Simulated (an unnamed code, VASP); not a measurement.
# BeS: VASP beside the unnamed code

Aim: how closely do two programs agree when they are given the same cell, functional and k mesh? The cell is taken from a series of runs on this material, whose earlier steps may have relaxed, scaled, displaced or heated it; both programs get it as it stands.

Program: the unnamed code. Level of theory: plane waves, with VASP 6.6.1 beside it; PBEsol with D3(BJ). Results are calculated unless marked as measured.

**1. The structure**

It takes space group F-43m (No. 216, cubic). The conventional cell has a = 4.850 Å, b = 4.850 Å, c = 4.850 Å, α = 90.00°, β = 90.00°, γ = 90.00°. Be has 4 S at 2.10 Å nearest. Nearest to S lie 4 Be at 2.10 Å. Farther neighbours and most contacts between anions are not listed.

**2. VASP: relaxation of cell and atoms, PBEsol with D3(BJ)**

The relaxed volume is the usual yardstick between codes: in a stiff, nearly cubic crystal its relative difference is about their pressure difference at one cell divided by the bulk modulus.

Lines of VASP's logs that name or quote its potential files are left out.

INCAR reads:

```
SYSTEM = BeS
PREC = Accurate
ENCUT = 600
EDIFF = 1E-6
ISMEAR = 0
SIGMA = 0.02
LREAL = .False.
LASPH = .True.
NELM = 100
ALGO = Normal
ISIF = 3
LWAVE = .False.
LCHARG = .False.
GGA = PS
IVDW = 12
IBRION = 2
NSW = 80
EDIFFG = -0.005
```

POSCAR reads:

```
BeS
1.0
    0.0000000000      2.4250000000      2.4250000000
    2.4250000000      0.0000000000      2.4250000000
    2.4250000000      2.4250000000      0.0000000000
Be S
1 1
Direct
    0.0000000000      0.0000000000      0.0000000000
    0.2500000000      0.2500000000      0.2500000000
```

KPOINTS reads:

```
regular mesh
0
Gamma
  8 8 8
  0 0 0
```

PAW data sets: Be and S (PBE family, release 64).

Command:

```console
mpirun -np 1 vasp_std > vasp.out
```

Numbers of over 12 decimals in the logs are rounded to 6 here.

Log:

```text
[banner, memory and clock lines left out]
POSCAR found type information on POSCAR BeS
 POSCAR found :  2 types and       2 ions
|                                                                             |
|                                                                             |
|     You enforced a specific xc type in the INCAR file but a different       |
|     [... a line on the potential file left out ...]
|     I HOPE YOU KNOW WHAT YOU ARE DOING!                                     |
|                                                                             |

 LDA part: xc-table for (Slater+PW92), standard interpolation
 POSCAR, INCAR and KPOINTS ok, starting setup
 FFT: planning ... GRIDC
 FFT: planning ... GRID_SOFT
 FFT: planning ... GRID
 WAVECAR not read
 entering main loop
N       E                     dE             d eps       ncg     rms          rms(c)
DAV:   1     0.231362151441E+02    0.23136E+02   -0.42413E+03   464   0.952E+02
DAV:   2    -0.998201319087E+01   -0.33118E+02   -0.32038E+02   704   0.131E+02
DAV:   3    -0.107466193772E+02   -0.76461E+00   -0.76461E+00   560   0.252E+01
DAV:   4    -0.107500258314E+02   -0.34065E-02   -0.34065E-02   776   0.199E+00
DAV:   5    -0.107500280325E+02   -0.22011E-05   -0.22011E-05   584   0.373E-02    0.533E+00
DAV:   6    -0.106118499499E+02    0.13818E+00   -0.13624E-01   496   0.210E+00    0.355E+00
DAV:   7    -0.105638819753E+02    0.47968E-01   -0.12674E-01   624   0.219E+00    0.805E-01
DAV:   8    -0.105640859170E+02   -0.20394E-03   -0.52633E-03   616   0.481E-01    0.114E-01
DAV:   9    -0.105641199586E+02   -0.34042E-04   -0.30053E-04   592   0.138E-01    0.266E-02
DAV:  10    -0.105641351878E+02   -0.15229E-04   -0.31008E-05   656   0.401E-02    0.925E-03
DAV:  11    -0.105641372059E+02   -0.20181E-05   -0.43315E-06   560   0.149E-02    0.477E-03
DAV:  12    -0.105641373154E+02   -0.10949E-06   -0.25605E-07   272   0.394E-03
   1 F= -.11026579E+02 E0= -.11026579E+02  d E =-.110266E+02
       N       E                     dE             d eps       ncg     rms          rms(c)
DAV:   1    -0.105968291571E+02   -0.32692E-01   -0.93025E-01   480   0.664E+00    0.169E+00
DAV:   2    -0.105587479994E+02    0.38081E-01   -0.10553E-01   568   0.192E+00    0.597E-01
DAV:   3    -0.105540986906E+02    0.46493E-02   -0.23129E-02   584   0.894E-01    0.369E-01
DAV:   4    -0.105539754528E+02    0.12324E-03   -0.23129E-04   512   0.135E-01    0.293E-01
DAV:   5    -0.105538368173E+02    0.13864E-03   -0.30401E-04   512   0.118E-01    0.372E-02
DAV:   6    -0.105538329516E+02    0.38658E-05   -0.89343E-06   576   0.256E-02    0.356E-02
DAV:   7    -0.105538338271E+02   -0.87549E-06   -0.42253E-07   360   0.572E-03
   2 F= -.11035189E+02 E0= -.11035189E+02  d E =-.861036E-02
       N       E                     dE             d eps       ncg     rms          rms(c)
DAV:   1    -0.105595375333E+02   -0.57046E-02   -0.32872E-02   480   0.123E+00    0.304E-01
DAV:   2    -0.105581834663E+02    0.13541E-02   -0.37959E-03   568   0.366E-01    0.110E-01
DAV:   3    -0.105580158207E+02    0.16765E-03   -0.82405E-04   584   0.168E-01    0.604E-02
DAV:   4    -0.105580091987E+02    0.66219E-05   -0.87070E-06   512   0.259E-02    0.476E-02
DAV:   5    -0.105580005297E+02    0.86691E-05   -0.95245E-06   520   0.207E-02    0.817E-03
DAV:   6    -0.105580006787E+02   -0.14908E-06   -0.24830E-07   240   0.448E-03
   3 F= -.11035704E+02 E0= -.11035704E+02  d E =-.912478E-02
[... lines that VASP prints between these steps are left out, but for these:]
 reached required accuracy - stopping structural energy minimisation
```

OUTCAR, selected parts (step 2):

```text
 ion  position               nearest neighbor table
   1  0.000  0.000  0.000-   2 2.10   2 2.10   2 2.10   2 2.10
   2  0.250  0.250  0.250-   1 2.10   1 2.10   1 2.10   1 2.10

----------------------------------------------------------------------------------------

  volume of cell :      28.5210

  direct lattice vectors                    reciprocal lattice vectors
     0.000000000  2.425000000  2.425000000    -0.206185567  0.206185567  0.206185567
     2.425000000  0.000000000  2.425000000     0.206185567 -0.206185567  0.206185567
     2.425000000  2.425000000  0.000000000     0.206185567  0.206185567 -0.206185567

 Following reciprocal coordinates:
            Coordinates               Weight
  0.000000  0.000000  0.000000      1.000000
  0.125000  0.000000  0.000000      8.000000
  0.250000  0.000000  0.000000      8.000000
  0.375000  0.000000  0.000000      8.000000
  0.500000  0.000000  0.000000      4.000000
  0.125000  0.125000  0.000000      6.000000
  0.250000  0.125000  0.000000     24.000000
  0.375000  0.125000  0.000000     24.000000
  0.500000  0.125000  0.000000     24.000000
 -0.375000  0.125000  0.000000     24.000000
 -0.250000  0.125000  0.000000     24.000000
 -0.125000  0.125000  0.000000     12.000000
  0.250000  0.250000  0.000000      6.000000
  0.375000  0.250000  0.000000     24.000000
  0.500000  0.250000  0.000000     24.000000
 -0.375000  0.250000  0.000000     24.000000
 -0.250000  0.250000  0.000000     12.000000
  0.375000  0.375000  0.000000      6.000000
[...]
3       3.8554      2.00000
      4       3.8554      2.00000
      5      10.0358      0.00000
      6      11.0114      0.00000
      7      11.0114      0.00000
      8      13.8843      0.00000

 k-point     4 :       0.3750    0.0000    0.0000
  band No.  band energies     occupation
      1      -8.0819      2.00000
      2      -0.8241      2.00000
      3       3.5204      2.00000
      4       3.5204      2.00000
      5      10.0018      0.00000
      6      11.0501      0.00000
      7      11.0501      0.00000
      8      15.2698      0.00000

 k-point     5 :       0.5000    0.0000    0.0000
  band No.  band energies     occupation
      1      -7.7275      2.00000
      2      -1.5912      2.00000
      3       3.3987      2.00000
      4       3.3987      2.00000
      5       9.9845      0.00000
      6      10.9598      0.00000
      7      10.9598      0.00000
      8      15.6136      0.00000

 k-point     6 :       0.1250    0.1250    0.0000
  band No.  band energies     occupation
      1      -9.2053      2.00000
      2       3.4912      2.00000
      3       3.8565      2.00000
      4       3.8565      2.00000
      5       9.6029      0.00000
      6      11.0881      0.00000
      7      11.0881      0.00000
      8      11.6064      0.00000

 [... further k-points ...]

------------------------ aborting loop because EDIFF is reached ----------------------------------------

 Edisp (eV)   -0.47770

 E8    (eV) :    -0.2713

  FORCE on cell =-STRESS in cart. coord.  units (eV):
  Direction    XX          YY          ZZ          XY          YZ          ZX
  --------------------------------------------------------------------------------------
  augment   -17.36981   -17.36981   -17.36981    -0.00000    -0.00000    -0.00000
  -------------------------------------------------------------------------------------
  Total       0.00044     0.00044     0.00044     0.00000     0.00000     0.00000
  in kB       0.02572     0.02572     0.02572     0.00000     0.00000     0.00000
  external pressure =        0.03 kB  Pullay stress =        0.00 kB

 VOLUME and BASIS-vectors are now :
 -----------------------------------------------------------------------------
  energy-cutoff  :      600.00
  volume of cell :       27.61
      direct lattice vectors                 reciprocal lattice vectors
     0.000000000  2.398757367  2.398757367    -0.208441257  0.208441257  0.208441257
     2.398757367 -0.000000000  2.398757367     0.208441257 -0.208441257  0.208441257
     2.398757367  2.398757367 -0.000000000     0.208441257  0.208441257 -0.208441257

 POSITION                                       TOTAL-FORCE (eV/Angst)
 -----------------------------------------------------------------------------------
      0.00000      0.00000      0.00000         0.000000      0.000000      0.000000
      1.19938      1.19938      1.19938        -0.000000     -0.000000     -0.000000
 -----------------------------------------------------------------------------------
    total drift:                               -0.000000     -0.000000     -0.000000

  FREE ENERGIE OF THE ION-ELECTRON SYSTEM (eV)
  ---------------------------------------------------
  free  energy   TOTEN  =       -11.0357036087 eV

  energy  without entropy=      -11.0357036087  energy(sigma->0) =      -11.03570361

 reached required accuracy - stopping structural energy minimisation

[... 18 further parts left out ...]
```

CONTCAR:

```
BeS
   1.00000000000000
     0.0000000000000000    2.3987573672673514    2.3987573672673514
     2.3987573672673514   -0.0000000000000000    2.3987573672673514
     2.3987573672673514    2.3987573672673514   -0.0000000000000000
  Be              S
     1     1
Direct
     0.0000000000000000    0.0000000000000000    0.0000000000000000
     0.2500000000000000    0.2500000000000000    0.2500000000000000
```

**3. The unnamed code: relaxation of cell and atoms, PBEsol with D3(BJ)**

The unnamed code runs on its default PAW (the set named soft_2) files.

The same cell, functional, mesh and smearing now go to the unnamed code, which takes its cutoff from its data sets.

input.yaml reads:

```yaml
crystal:
  lattice:
    - [0.0, 2.425, 2.425]
    - [2.425, 0.0, 2.425]
    - [2.425, 2.425, 0.0]
  atoms:
    - { symbol: Be, position: [0.0, 0.0, 0.0] }
    - { symbol: S, position: [0.25, 0.25, 0.25] }
kpoints:
  mp_grid: { grid: [8, 8, 8] }
hamiltonian:
  xc: pbesol
  dispersion: d3bj
scf:
  occupations: { method: gaussian, width: 0.02 }
output:
  forces: true
  stress: true
  eigenvalues: true
relax:
  adjacent_minimum: "off"
  f_tol: 0.005
  max_steps: 60
  cell: { stress_tol: 0.03 }
```

Command:

```console
dft run input.yaml --threads 4 --pin off --max-ram 8192MiB --backend cpu --events-out ev --progress --plain --runs-dir out
```

Log:

```text
Engine: dft, aarch64-unknown-linux-gnu
Pseudopotentials: kind: paw
Pseudopotential: Be, paw, valence charge 2, recommended cutoff 420 eV (normal), Be.paw
Pseudopotential: S, paw, valence charge 6, recommended cutoff 420 eV (normal), S.paw
Functional definition: PBEsol
  exchange = pbesol_x
  correlation = pbesol_c
Crystal: 2 atoms, lattice volume = 28.521 Å³
Basis set: ecut = 420 eV, 537 PW (Γ), exchange–correlation on 48×48×48 points (8 copies of the dense FFT grid, shifted against one another)
Bands: 8, of which v1, the nominal top of the filled ones, is band 4 counted from 1 (3 counted from 0)
Symmetry: 24 space group operations
Space group: F-43m (ITA 216), of the structure as read, at distance tolerance 3.1e-5 Å
k-points: 29 of 512 (time reversal used)
Non-local potential: Be, projectors of the file, l = 0: 2, l = 1: 2, l = 2: 1
Non-local potential: S, projectors of the file, l = 0: 2, l = 1: 2, l = 2: 2
PAW form: soft (Blöchl's): semilocal exchange-correlation on the pseudo side does not see the compensation charge
PAW frozen core: Be, regenerated for the run's functional, and the local potential with it (the file was generated under x = pbe(κ = 0.804, μ = 0.219515), c = pbe(β = 0.066725))
PAW frozen core: S, regenerated for the run's functional, and the local potential with it (the file was generated under x = pbe(κ = 0.804, μ = 0.219515), c = pbe(β = 0.066725))
PAW one-centre angular grid: Be, 110 points (default); XC on 64 Gauss nodes
PAW one-centre angular grid: S, 110 points (default); XC on 64 Gauss nodes
Initial density: superposition of atomic densities (neutral atoms: chi_scale 0, normalization atom), corrected by the library's trained network
Initial wavefunctions: pseudopotential atomic-orbital guess
Functional: x = pbesol(κ = 0.804, μ = 0.123457), c = pbesol(β = 0.046)
SCF iter   1: F=—  HF=-977.907320 eV  |F-HF|=—  |Δ(HF+E_count)|=         —  Δρ=3.47e-3  dr2=4.70e-3  ethr=1.77e-3  ⟨swp⟩=5.5  Hψ=1926  notcnv=0
preconditioner: auto → none  [insulator: Δε(μ)=2.883 eV  Ē_g=12.699 eV  σ=0.020 eV  W_gap=1.00  n_scr=0 (ndim 8)  ℏωp=19.7 eV  f_vac=0.000  D(μ)=0.00/eV (n_scr^D=0)  ε∞_Penn≈3.4]
SCF iter   2: F=—  HF=-977.905921 eV  |F-HF|=—  |Δ(HF+E_count)|=   1.40e-3  Δρ=1.16e-3  dr2=4.18e-4  ethr=5.87e-5  ⟨swp⟩=2.9  Hψ=671  notcnv=0
SCF iter   3: F=—  HF=-977.905987 eV  |F-HF|=—  |Δ(HF+E_count)|=   6.52e-5  Δρ=2.72e-4  dr2=1.43e-5  ethr=5.22e-6  ⟨swp⟩=2.0  Hψ=337  notcnv=0
SCF iter   4: F=—  HF=-977.906016 eV  |F-HF|=—  |Δ(HF+E_count)|=   2.98e-5  Δρ=3.51e-5  dr2=2.82e-7  ethr=1.79e-7  ⟨swp⟩=1.9  Hψ=318  notcnv=0
SCF iter   5: F=—  HF=-977.906016 eV  |F-HF|=—  |Δ(HF+E_count)|=   1.50e-7  Δρ=2.67e-5  dr2=2.70e-7  ethr=3.52e-9  ⟨swp⟩=2.0  Hψ=348  notcnv=0
SCF iter   6: F=-977.906016 eV  HF=-977.906016 eV  |F-HF|=3.21e-8  |Δ(HF+E_count)|=   7.91e-8  Δρ=1.09e-5  dr2=4.54e-8  ethr=1.25e-9  ⟨swp⟩=3.0  Hψ=812  notcnv=0
SCF 1 converged in 6 iterations: F = -977.906016 eV  dr2 = 4.54e-8
  greatest PAW one-centre occupation: 0.845 electrons in one spin orbital (limit 2), on the S atom at site 1 (counted from 0), in its partial waves of l = 0
relax step   1: F+E_penalty+E_count = -977.90601633 eV  Δ(F+E_penalty+E_count) = +0.000e0 eV  max|allowed force component| = 1.758e-16 eV/Å  Δτ_max = 0.0000 Å  P = -3.291 GPa  Ω = 28.521 Å³  (6 SCF iters, dr2 threshold 1.00e-7 eV, accepted)
[...]
relax step   2: F+E_penalty+E_count = -977.91439109 eV  Δ(F+E_penalty+E_count) = -8.375e-3 eV  max|allowed force component| = 6.014e-17 eV/Å  Δτ_max = 0.0000 Å  P = -1.449 GPa  Ω = 27.961 Å³  energy of the carried Pulay correction = +2.902e-5 eV  (4 SCF iters, dr2 threshold 2.00e-7 eV, accepted)
[...]
relax step   3: F+E_penalty+E_count = -977.91627089 eV  Δ(F+E_penalty+E_count) = -1.880e-3 eV  max|allowed force component| = 4.626e-17 eV/Å  Δτ_max = 0.0000 Å  P = +0.073 GPa  Ω = 27.535 Å³  energy of the carried Pulay correction = +5.145e-5 eV  (4 SCF iters, dr2 threshold 2.00e-7 eV, accepted)
[...]
relax step   4: F+E_penalty+E_count = -977.91627414 eV  Δ(F+E_penalty+E_count) = -3.251e-6 eV  max|allowed force component| = 7.633e-17 eV/Å  Δτ_max = 0.0000 Å  P = -0.002 GPa  Ω = 27.555 Å³  energy of the carried Pulay correction = +5.039e-5 eV  (3 SCF iters, dr2 threshold 1.32e-8 eV, accepted)
[...]
relax step   5: F+E_penalty+E_count = -977.91622914 eV  Δ(F+E_penalty+E_count) = +4.500e-5 eV  max|allowed force component| = 4.857e-17 eV/Å  Δτ_max = 0.0000 Å  P = -0.004 GPa  Ω = 27.555 Å³  stress off target by 4.03e-3 GPa  SCF on the basis re-selected at this cell (its energy is not comparable with the rows above)  (4 SCF iters)
basis re-selected at this cell: Δ(F+E_penalty+E_count) = +4.500e-5 eV, ΔP = -0.002 GPa vs the last step (what re-selecting the basis moved, of the pressure what is left beyond the Pulay correction that the steps carried, after the strain that the cell walked since its last selection, with what the two solves' SCF thresholds leave and, on support functions, any second-order correction that the steps lacked; it is no m [...]
SCF converged after 4 iterations
Free energy (F): -977.916229 eV
Harris-Foulkes:  -977.916229 eV  (|F-HF|=2.27e-13)
Internal energy: -977.916229 eV  (E = F + TS)
E sigma→0 (E₀):  -977.916229 eV
Fermi energy:    7.128039 eV
--- Per-component energies (eV) ---
  E_band       = 3.215113
  E_kinetic    = 129.056402
  E_local      = -111.312624  (includes V_loc(G=0)·N_el)
  E_nonlocal   = 33.048209
  E_hartree    = 34.031384
  E_xc         = -116.503423
  E_vxc        = -109.211459  (∫ρ·V_xc dr)
  E_paw        = -641.532462  (= ΣΔE_a)
  E_vpaw       = -6.428178  (= ΣTr[D̂ρ^β])
  E_aug_tail   = 0.000001  (compensation charges beyond the density's cutoff)
  E_ewald      = -304.296503
  E_disp       = -0.478693  (pairwise vdW)
  E_core_change = 0.071481  (= ΣΔE_core)
  E_smearing   = -0.000000  (= −TS)
  E_closure    = 0.000000  (closes the sum)
  Σ components = -977.916229   (vs F -977.916229, Δ=0.00e0)
--- Forces (eV/Å), atoms counted from 1 ---
  atom   1  Be     0.00000000    -0.00000000    -0.00000000
  atom   2  S     -0.00000000    -0.00000000    -0.00000000
  max |Σ_I F_I| component: 2.17e-16 eV/Å
--- Stress (GPa, compression-positive) ---
       -0.004035      -0.000000       0.000000
       -0.000000      -0.004035       0.000000
       -0.000000      -0.000000      -0.004035
  P = ⅓ Tr σ = -0.0040 GPa (-0.040 kbar)
--- Band table (eV; the first three rows and the last of 29) ---
  k-point 0: bands = ["-8.2452", "5.7057", "5.7057", "5.7057", "11.2689", "11.2689", "11.2689", "11.7031"]
  k-point 1: bands = ["-8.0580", "4.4419", "5.4924", "5.4924", "11.2595", "11.6426", "11.6426", "12.9846"]
  k-point 2: bands = ["-7.5392", "2.2397", "5.0719", "5.0719", "11.2356", "12.1956", "12.1956", "15.0999"]
  k-point 28: bands = ["-5.8686", "1.2932", "1.5903", "2.1314", "12.0429", "13.6249", "14.1572", "14.6685"]
--- Relaxed structure (4 steps of the walk, 4 accepted, 1 SCFs on fresh bases) ---
  F+E_penalty+E_count = -977.91622914 eV   max|allowed force component| = 4.857e-17 eV/Å   (the final SCF, on the basis selected at the relaxed cell)
  cell:  # Å, volume = 27.5547 Å³
    - [0, 2.397298, 2.397298]
    - [2.397298, 0, 2.397298]
    - [2.397298, 2.397298, 0]
  atoms:
    - { symbol: Be, position: [0, 0, 0] }
    - { symbol: S, position: [0.25, 0.25, 0.25] }
```

The job ended after 1.7 s (4 threads of Arm Neoverse V1, shared host; peak memory 0.29 GiB).

**4. Side by side**

Known differences besides the potentials themselves: the cutoff is 420 eV in the unnamed code and 600 eV in VASP; the unnamed code makes its cores anew for this functional, VASP keeps those of its PBE data sets; the unnamed code adds a Pulay correction to the stress that steers its cell, VASP none. Total energies have different zeros and are not compared.

Both answers:

| quantity | unnamed code | VASP | difference |
| --- | --- | --- | --- |
| volume (Å³) | 27.55 | 27.61 | -0.18 % |
| edge a after relaxation, in the typed setting (Å) | 3.390 | 3.392 | -0.06 % |

**5. Results**

```yaml
difference_in_volume_relaxation_of_cell_and_atoms_pbesol_with_d3_bj: -0.18 %
```

What this shows: The difference in volume is -0.18 % (relaxation of cell and atoms, PBEsol with D3(BJ)), within the 1.2 % picked in this series as the mark of a large difference, as far as the stopping tolerances let one tell. How closely two codes agree says nothing of how well the functional describes the real material.

[Lines on the potential files, build, host, timing and source positions are cut from VASP's logs without a mark.]

[Logs are printed without paths, hosts, clocks, repeated set-up lines and the standing remarks that a program may print on its own settings, such as how far it seeks lower states.]

[Hosts, paths, dates, database ids (printed as entryN), source tags and the programs' standing remarks are cut or masked in the printed files.]

[VASP runs that did not converge can be left out without a line of their own.]
